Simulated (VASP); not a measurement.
# InRh (P4/mmm) in VASP: further runs

Runs on InRh. Level: r2SCAN. Tasks: single point.

Everything below comes from runs of VASP 6.6.1. Logs are shortened: lines on timing, memory, paths and dates and some standing lists are left out, and cuts for length are marked.

### 1 The cell of the first run

Symmetry: P4/mmm, No. 123, tetragonal system. Conventional cell: a = 3.196 Å, b = 3.196 Å, c = 3.132 Å, α = 90.00°, β = 90.00°, γ = 90.00°. Within 3.6 Å of In (site symmetry 4/mmm) lie 8 Rh at 2.75 Å and 6 In at 3.13 to 3.20 Å. Rh (site symmetry 4/mmm) has 8 In at 2.75 Å and 6 Rh at 3.13 to 3.20 Å within 3.6 Å.

### 2 Single point, r2SCAN (strain -0.0200 x Voigt [1, 0, 0, 0, 0, 0])

Input file POSCAR:

```
InRh
1.0
    3.1320800000      0.0000000000      0.0000000000
    0.0000000000      3.1960000000      0.0000000000
    0.0000000000      0.0000000000      3.1960000000
In Rh
1 1
Direct
    0.5000000000      0.5000000000      0.5000000000
    0.0000000000      0.0000000000      0.0000000000
```

Input file INCAR.step1:

```
SYSTEM = InRh
ALGO     = Normal         ! electronic algorithm
EDIFF    = 1E-4           ! SCF threshold, eV
ENCUT    = 520            ! plane-wave cutoff, eV
GGA      = PE             ! functional
ISMEAR   = 0              ! smearing method
LASPH    = .TRUE.         ! aspherical terms in the spheres
LCHARG   = .FALSE.        ! write CHGCAR
LREAL    = .FALSE.        ! projectors in reciprocal space
LWAVE    = .TRUE.         ! write WAVECAR
NBANDS   = 21             ! bands
NELM     = 60             ! most SCF steps
PREC     = Accurate       ! precision mode
SIGMA    = 0.15           ! smearing width, eV
```

Input file INCAR.step2:

```
SYSTEM = InRh
ALGO     = Normal         ! electronic algorithm
EDIFF    = 1E-6           ! SCF threshold, eV
ENCUT    = 520            ! plane-wave cutoff, eV
ISIF     = 2              ! what is computed and relaxed
ISMEAR   = 0              ! smearing method
ISTART   = 1            
LASPH    = .TRUE.         ! aspherical terms in the spheres
LCHARG   = .FALSE.        ! write CHGCAR
LMIXTAU  = .TRUE.       
LREAL    = .FALSE.        ! projectors in reciprocal space
LWAVE    = .FALSE.        ! write WAVECAR
METAGGA  = R2SCAN         ! meta-GGA
NBANDS   = 21             ! bands
NELM     = 60             ! most SCF steps
PREC     = Accurate       ! precision mode
SIGMA    = 0.15           ! smearing width, eV
```

Input file KPOINTS:

```
k-points
0
G
  16 16 16
  0 0 0
```

Potentials or basis: VASP PAW PBE potentials, release 64 (In_d, Rh_pv).

Run with:

```console
cat potpaw_PBE.64/In_d/POTCAR potpaw_PBE.64/Rh_pv/POTCAR > POTCAR
cp INCAR.step1 INCAR
mpirun -np 1 vasp_std > vasp.out
cp INCAR.step2 INCAR
mpirun -np 1 vasp_std > vasp.out
```

OUTCAR:

```text
SYSTEM = InRh
   EDIFF = 1E-6
   ENCUT = 520
   ISIF = 2
   ISMEAR = 0
   ISTART = 1
   LASPH = .TRUE.
   LREAL = .FALSE.
   METAGGA = R2SCAN
   NELM = 60
   PREC = Accurate

 ion  position               nearest neighbor table
   1  0.500  0.500  0.500-   2 2.75   2 2.75   2 2.75   2 2.75   2 2.75   2 2.75   2 2.75   2 2.75

   2  0.000  0.000  0.000-   1 2.75   1 2.75   1 2.75   1 2.75   1 2.75   1 2.75   1 2.75   1 2.75

  LATTYP: Found a simple tetragonal cell.
 ALAT       =     3.1960000000
 C/A-ratio  =     0.9800000000

  Lattice vectors:

 A1 = (   0.0000000000,   3.1960000000,   0.0000000000)
 A2 = (   0.0000000000,   0.0000000000,   3.1960000000)
 A3 = (   3.1320800000,   0.0000000000,   0.0000000000)

Analysis of symmetry for initial positions (statically):
=====================================================================
 Subroutine PRICEL returns:
 Original cell was already a primitive cell.

 Routine SETGRP: Setting up the symmetry group for a
 simple tetragonal supercell.

 Subroutine GETGRP returns: Found 16 space group operations
 (whereof 16 operations were pure point group operations)
 out of a pool of 16 trial point group operations.

The static configuration has the point symmetry D_4h.

Analysis of symmetry for dynamics (positions and initial velocities):
=====================================================================
 Subroutine PRICEL returns:
 Original cell was already a primitive cell.

 Routine SETGRP: Setting up the symmetry group for a
 simple tetragonal supercell.

 Subroutine GETGRP returns: Found 16 space group operations
 (whereof 16 operations were pure point group operations)
 out of a pool of 16 trial point group operations.

The dynamic configuration has the point symmetry D_4h.

 Subroutine INISYM returns: Found 16 space group operations
 (whereof 16 operations are pure point group operations),
 and found     1 'primitive' translations

----------------------------------------------------------------------------------------

                                     Primitive cell

  volume of cell :      31.9924

  direct lattice vectors                    reciprocal lattice vectors
     3.132080000  0.000000000  0.000000000     0.319276647  0.000000000  0.000000000
     0.000000000  3.196000000  0.000000000     0.000000000  0.312891114  0.000000000
     0.000000000  0.000000000  3.196000000     0.000000000  0.000000000  0.312891114

  length of vectors
     3.132080000  3.196000000  3.196000000     0.319276647  0.312891114  0.312891114

  position of ions in fractional coordinates (direct lattice)
     0.500000000  0.500000000  0.500000000
     0.000000000  0.000000000  0.000000000

  ion indices of the primitive-cell ions
   primitive index   ion index
                 1           1
                 2           2

----------------------------------------------------------------------------------------

 KPOINTS: k-points

Automatic generation of k-mesh.
 Grid dimensions read from file:
 generate k-points for:   16   16   16

 Generating k-lattice:

  Cartesian coordinates                     Fractional coordinates (reciprocal lattice)
     0.019954790  0.000000000  0.000000000     0.062500000  0.000000000  0.000000000
     0.000000000  0.019555695  0.000000000     0.000000000  0.062500000  0.000000000
     0.000000000  0.000000000  0.019555695     0.000000000  0.000000000  0.062500000

  Length of vectors
     0.019954790  0.019555695  0.019555695

  Shift w.r.t. Gamma in fractional coordinates (k-lattice)
     0.000000000  0.000000000  0.000000000

 Subroutine IBZKPT returns following result:
 ===========================================

 Found    405 irreducible k-points:

 Following reciprocal coordinates:
            Coordinates               Weight
  0.000000  0.000000  0.000000      1.000000
  0.062500  0.000000  0.000000      2.000000
  0.125000  0.000000  0.000000      2.000000
  0.187500  0.000000  0.000000      2.000000
  0.250000  0.000000  0.000000      2.000000
  0.312500  0.000000  0.000000      2.000000
[... 16 lines left out ...]
  0.250000  0.125000  0.000000      8.000000
  0.312500  0.125000  0.000000      8.000000
 [... further k-points ...]
   k-points           NKPTS =    405   k-points in BZ     NKDIM =    405   number of bands    NBANDS=     21
   number of dos      NEDOS =    301   number of ions     NIONS =      2
   total plane-waves  NPLWV =  13824
   dimension x,y,z NGX =    24 NGY =   24 NGZ =   24
   dimension x,y,z NGXF=    48 NGYF=   48 NGZF=   48
   ions per type =               1   1
   NGX,Y,Z   is equivalent  to a cutoff of  12.74, 12.48, 12.48 a.u.
   NGXF,Y,Z  is equivalent  to a cutoff of  25.48, 24.97, 24.97 a.u.
 SYSTEM =  InRh
   PREC   = accura    normal or accurate (medium, high low for compatibility)
   ISTART =      1    job   : 0-new  1-cont  2-samecut
   ICHARG =      0    charge: 1-file 2-atom 10-const
   ISPIN  =      1    spin polarized calculation?
   LNONCOLLINEAR =      F non collinear calculations
   LSORBIT =      F    spin-orbit coupling
   LASPH  =      T    aspherical Exc in radial PAW
   ENCUT  =  520.0 eV  38.22 Ry    6.18 a.u.   5.82  5.94  5.94*2*pi/ulx,y,z
   NELM   =     60;   NELMIN=  2; NELMDL=  0     # of ELM steps
   EDIFF  = 0.1E-05   stopping-criterion for ELM
   LREAL  =      F    real-space projection
   EDIFFG = 0.1E-04   stopping-criterion for IOM
   NSW    =      0    number of steps for IOM
   IBRION =     -1    ionic relax: 0-MD 1-quasi-New 2-CG
   NFREE  =      0    steps in history (QN), initial steepest desc. (CG)
   ISIF   =      2    stress and relaxation
   ISYM   =      2    0-nonsym 1-usesym 2-fastsym
   POTIM  = 0.5000    time-step for ionic-motion
   TEBEG  =    0.0;   TEEND  =   0.0 temperature during run
   PSTRESS=    0.0 pullay stress
   NELECT =      28.0000    total number of electrons
   NUPDOWN=      -1.0000    fix difference up-down
   EMIN   =  10.00;   EMAX   =-10.00  energy-range for DOS
   EFERMI =   0.00;   METHOD = LEGACY
   ISMEAR =     0;   SIGMA  =   0.15  broadening in eV -4-tet -1-fermi 0-gaus
   EFERMI_NEDOS =   21; number of points for ismear=-14 and -15
   IALGO  =     38    algorithm
   IMIX   =      4    mixing-type and parameters
     AMIX     =   0.40;   BMIX     =  1.00
     AMIX_MAG =   1.60;   BMIX_MAG =  1.00
  volume/ion in A,a.u.               =      16.00       107.95
  Fermi-wavevector in a.u.,A,eV,Ry     =   1.565953  2.959222 33.364325  2.452209
  Thomas-Fermi vector in A             =   2.668353
   LORBIT       =      0    0 simple, 1 ext, 2 COOP (PROOUT), +10 PAW based schemes
   METAGGA = R2SCAN    functional components
   LHFCALC =     F    Hartree Fock is set to
   AEXX    =    0.0000 exact exchange contribution
   IVDW    =     0    specifies the selected vdW correction
   LEPSILON=     F    determine dielectric tensor
   LRPA    =     F    only Hartree local field effects (RPA)
 non-spin polarized calculation
 Gauss-broadening in eV      SIGMA  =   0.15
  energy-cutoff  :      520.00
  volume of cell :       31.99
 maximum number of plane-waves:       892
 NGX is ok and might be reduce to    24
   NGX = 11   NGY = 11   NGZ = 11

 number of electron      28.0000004 magnetization

 Free energy of the ion-electron system (eV)
  ---------------------------------------------------
  ext. energy  EPLUGINS =         0.00000000
  ---------------------------------------------------
  free energy    TOTEN  =       -47.70560065 eV

  energy without entropy =      -47.69370178  energy(sigma->0) =      -47.69965122

 E-fermi :  11.8728     XC(G=0): -14.0210

 val. band max:       11.8713067042   @ k =   0.3750   0.4375   0.0625
 cond. band min:      11.8752750952   @ k =   0.0000   0.4375   0.3125
 fundamental gap:      0.0039683910
 Fermi energy:        11.8728161033

 k-point     1 :       0.0000    0.0000    0.0000
  band No.  band energies     occupation
      1     -35.7583      2.00000
      2     -35.7583      2.00000
      3     -35.7527      2.00000
      4      -3.8345      2.00000
      5      -3.7915      2.00000
      6      -3.2685      2.00000
[... 13 lines left out ...]
     20      24.4607      0.00000
     21      28.5786      0.00000

 k-point     2 :       0.0625    0.0000    0.0000
  band No.  band energies     occupation
      1     -35.7580      2.00000
      2     -35.7580      2.00000
      3     -35.7563      2.00000
      4      -3.8146      2.00000
      5      -3.7878      2.00000
      6      -3.2665      2.00000
[... 13 lines left out ...]
     20      25.0229      0.00000
     21      28.6467      0.00000

 k-point     3 :       0.1250    0.0000    0.0000
  band No.  band energies     occupation
      1     -35.7665      2.00000
      2     -35.7573      2.00000
      3     -35.7573      2.00000
      4      -3.7771      2.00000
      5      -3.7581      2.00000
      6      -3.2742      2.00000
[... 13 lines left out ...]
     20      26.4520      0.00000
     21      28.6719      0.00000

 k-point     4 :       0.1875    0.0000    0.0000
  band No.  band energies     occupation
      1     -35.7818      2.00000
      2     -35.7561      2.00000
      3     -35.7561      2.00000
      4      -3.7610      2.00000
      5      -3.6736      2.00000
      6      -3.2997      2.00000
[... 13 lines left out ...]
     20      28.3264      0.00000
     21      28.4102      0.00000

 k-point     5 :       0.2500    0.0000    0.0000
  band No.  band energies     occupation
      1     -35.7998      2.00000
      2     -35.7548      2.00000
      3     -35.7548      2.00000
      4      -3.7419      2.00000
      5      -3.5742      2.00000
      6      -3.3296      2.00000
[... 13 lines left out ...]
     20      28.1829      0.00000
     21      28.5772      0.00000
[... 382 lines left out ...]
     20      26.5601      0.00000
     21      28.1323      0.00000

 k-point    22 :       0.1875    0.1250    0.0000
  band No.  band energies     occupation
      1     -35.7809      2.00000
      2     -35.7671      2.00000
      3     -35.7553      2.00000
      4      -3.7202      2.00000
      5      -3.6372      2.00000
      6      -3.3303      2.00000
[... 13 lines left out ...]
     20      27.1425      0.00000
     21      28.3486      0.00000

 k-point    23 :       0.2500    0.1250    0.0000
  band No.  band energies     occupation
      1     -35.7988      2.00000
      2     -35.7656      2.00000
      3     -35.7539      2.00000
      4      -3.6991      2.00000
      5      -3.5412      2.00000
      6      -3.3674      2.00000
[... 13 lines left out ...]
     20      26.3969      0.00000
     21      28.1153      0.00000

 k-point    24 :       0.3125    0.1250    0.0000
  band No.  band energies     occupation
      1     -35.8166      2.00000
      2     -35.7642      2.00000
      3     -35.7525      2.00000
      4      -3.6808      2.00000
      5      -3.4428      2.00000
      6      -3.4038      2.00000
[... 13 lines left out ...]
     20      25.7337      0.00000
     21      27.7393      0.00000

 [... further k-points ...]
[... 5 lines left out ...]
  --------------------------------------------------------------------------------------
  -------------------------------------------------------------------------------------
  Total        1.3084520      1.1780622      1.1780622      0.0000000      0.0000000     -0.0000000
  in kB       65.5272589     58.9973384     58.9973384      0.0000000      0.0000000     -0.0000000
  external PRESSURE =      61.1739786 kB  Pullay stress =       0.0000000 kB

 VOLUME and BASIS-vectors are now :
 -----------------------------------------------------------------------------
  energy-cutoff  :      520.00
  volume of cell :       31.99
      direct lattice vectors                 reciprocal lattice vectors
     3.132080000  0.000000000  0.000000000     0.319276647  0.000000000  0.000000000
     0.000000000  3.196000000  0.000000000     0.000000000  0.312891114  0.000000000
     0.000000000  0.000000000  3.196000000     0.000000000  0.000000000  0.312891114

 POSITION                                       TOTAL-FORCE (eV/Angst)
 -----------------------------------------------------------------------------------
      1.56604      1.59800      1.59800         0.000000      0.000000      0.000000
      0.00000      0.00000      0.00000         0.000000      0.000000      0.000000
 -----------------------------------------------------------------------------------
    total drift:                                0.000000      0.000000     -0.000000

  FREE ENERGIE OF THE ION-ELECTRON SYSTEM (eV)
  ---------------------------------------------------
  free  energy   TOTEN  =       -47.7056006549 eV

  energy  without entropy=      -47.6937017820  energy(sigma->0) =      -47.69965122
```

Run time: 5.5 min. Hardware: 1 thread of Intel Xeon Platinum 8488C (Sapphire Rapids), shared host; peak memory 0.37 GiB.

Results:

```
Free energy            : -47.7056 eV
Pressure               : 6.1 GPa
Band gap on the k mesh : zero (bands 14 and 15 overlap by 2.45 eV)
```

Stress tensor (GPa, compression positive):
```
6.55 0.00 0.00
0.00 5.90 0.00
0.00 0.00 5.90
```

Caveat: the cell differs from its parent crystal (strain -0.0200 x Voigt [1, 0, 0, 0, 0, 0]); the cell stands under pressure; the PAW data sets were made with another functional, which shifts forces and pressure a little; spin-orbit coupling is left out, which moves the levels of the heavy elements.

### 3 Single point, r2SCAN (strain -0.0150 x Voigt [1, 0, 0, 0, 0, 0])

POSCAR: that of step 2 with these lines changed.

```diff
@@ -2,3 +2,3 @@
 1.0
-    3.1320800000      0.0000000000      0.0000000000
+    3.1480600000      0.0000000000      0.0000000000
     0.0000000000      3.1960000000      0.0000000000
```

Input file INCAR.step1:

```
SYSTEM = InRh
ALGO = Normal ; EDIFF = 1E-4
ENCUT = 520 ; GGA = PE
ISMEAR = 0 ; LASPH = .True.
LCHARG = .False. ; LREAL = .False.
LWAVE = .True. ; NBANDS = 21
NELM = 100 ; PREC = Accurate
SIGMA = 0.15
```

Input file INCAR.step2:

```
SYSTEM = InRh
ALGO = Normal ; EDIFF = 1E-6
ENCUT = 520 ; ISIF = 2
ISMEAR = 0 ; ISTART = 1
LASPH = .True. ; LCHARG = .False.
LMIXTAU = .True. ; LREAL = .False.
LWAVE = .False. ; METAGGA = R2SCAN
NBANDS = 21 ; NELM = 100
PREC = Accurate ; SIGMA = 0.15
```

Input file KPOINTS:

```
k-points
0
Gamma
  16 16 16
  0 0 0
```

Potentials or basis: VASP PAW PBE potentials, release 64 (In_d, Rh_pv).

Run with:

```console
cat potpaw_PBE.64/In_d/POTCAR potpaw_PBE.64/Rh_pv/POTCAR > POTCAR
cp INCAR.step1 INCAR
mpirun -np 1 vasp_std > vasp.out
cp INCAR.step2 INCAR
mpirun -np 1 vasp_std > vasp.out
```

Run time: 5 min. Hardware: 1 thread of Intel Xeon Platinum 8488C (Sapphire Rapids), shared host; peak memory 0.36 GiB.

The run converged. Its results:

```yaml
Free_energy: -47.7117 eV
Pressure: 5.1 GPa
Band_gap_on_the_k_mesh: zero (bands 14 and 15 overlap by 2.41 eV)
```

Stress tensor (GPa, compression positive):
```
5.27 0.00 0.00
0.00 5.01 0.00
0.00 0.00 5.01
```

Levels at points of the mesh, in eV from the Fermi level:
| k point | band 10 | band 11 | band 12 | band 13 | band 14 | band 15 | band 16 | band 17 | band 18 | band 19 |
| --- | --- | --- | --- | --- | --- | --- | --- | --- | --- | --- |
| (0.00, 0.00, 0.00) | -3.67 | -3.64 | -1.42 | -1.37 | -1.37 | 4.79 | 4.79 | 5.26 | 11.84 | 12.12 |
| (0.50, 0.00, 0.00) | -6.57 | -3.63 | -2.91 | -2.91 | -1.54 | 0.19 | 10.44 | 11.54 | 11.54 | 12.15 |
| (0.00, 0.50, 0.00) | -6.60 | -3.68 | -2.90 | -2.77 | -1.49 | -0.01 | 10.50 | 11.40 | 11.75 | 12.06 |
| (0.50, 0.50, 0.00) | -3.20 | -2.52 | -2.43 | -2.04 | -2.00 | -0.54 | 3.27 | 3.97 | 10.69 | 12.10 |
| (0.00, 0.50, 0.50) | -3.29 | -2.56 | -2.56 | -1.95 | -1.95 | -0.61 | 3.18 | 3.78 | 11.04 | 12.36 |
| (0.50, 0.50, 0.50) | -5.16 | -5.15 | -0.54 | -0.46 | 0.73 | 4.45 | 4.45 | 4.45 | 5.86 | 6.07 |

Caveat: the cell differs from its parent crystal (strain -0.0150 x Voigt [1, 0, 0, 0, 0, 0]); the cell stands under pressure; the PAW data sets were made with another functional, which shifts forces and pressure a little; spin-orbit coupling is left out, which moves the levels of the heavy elements.
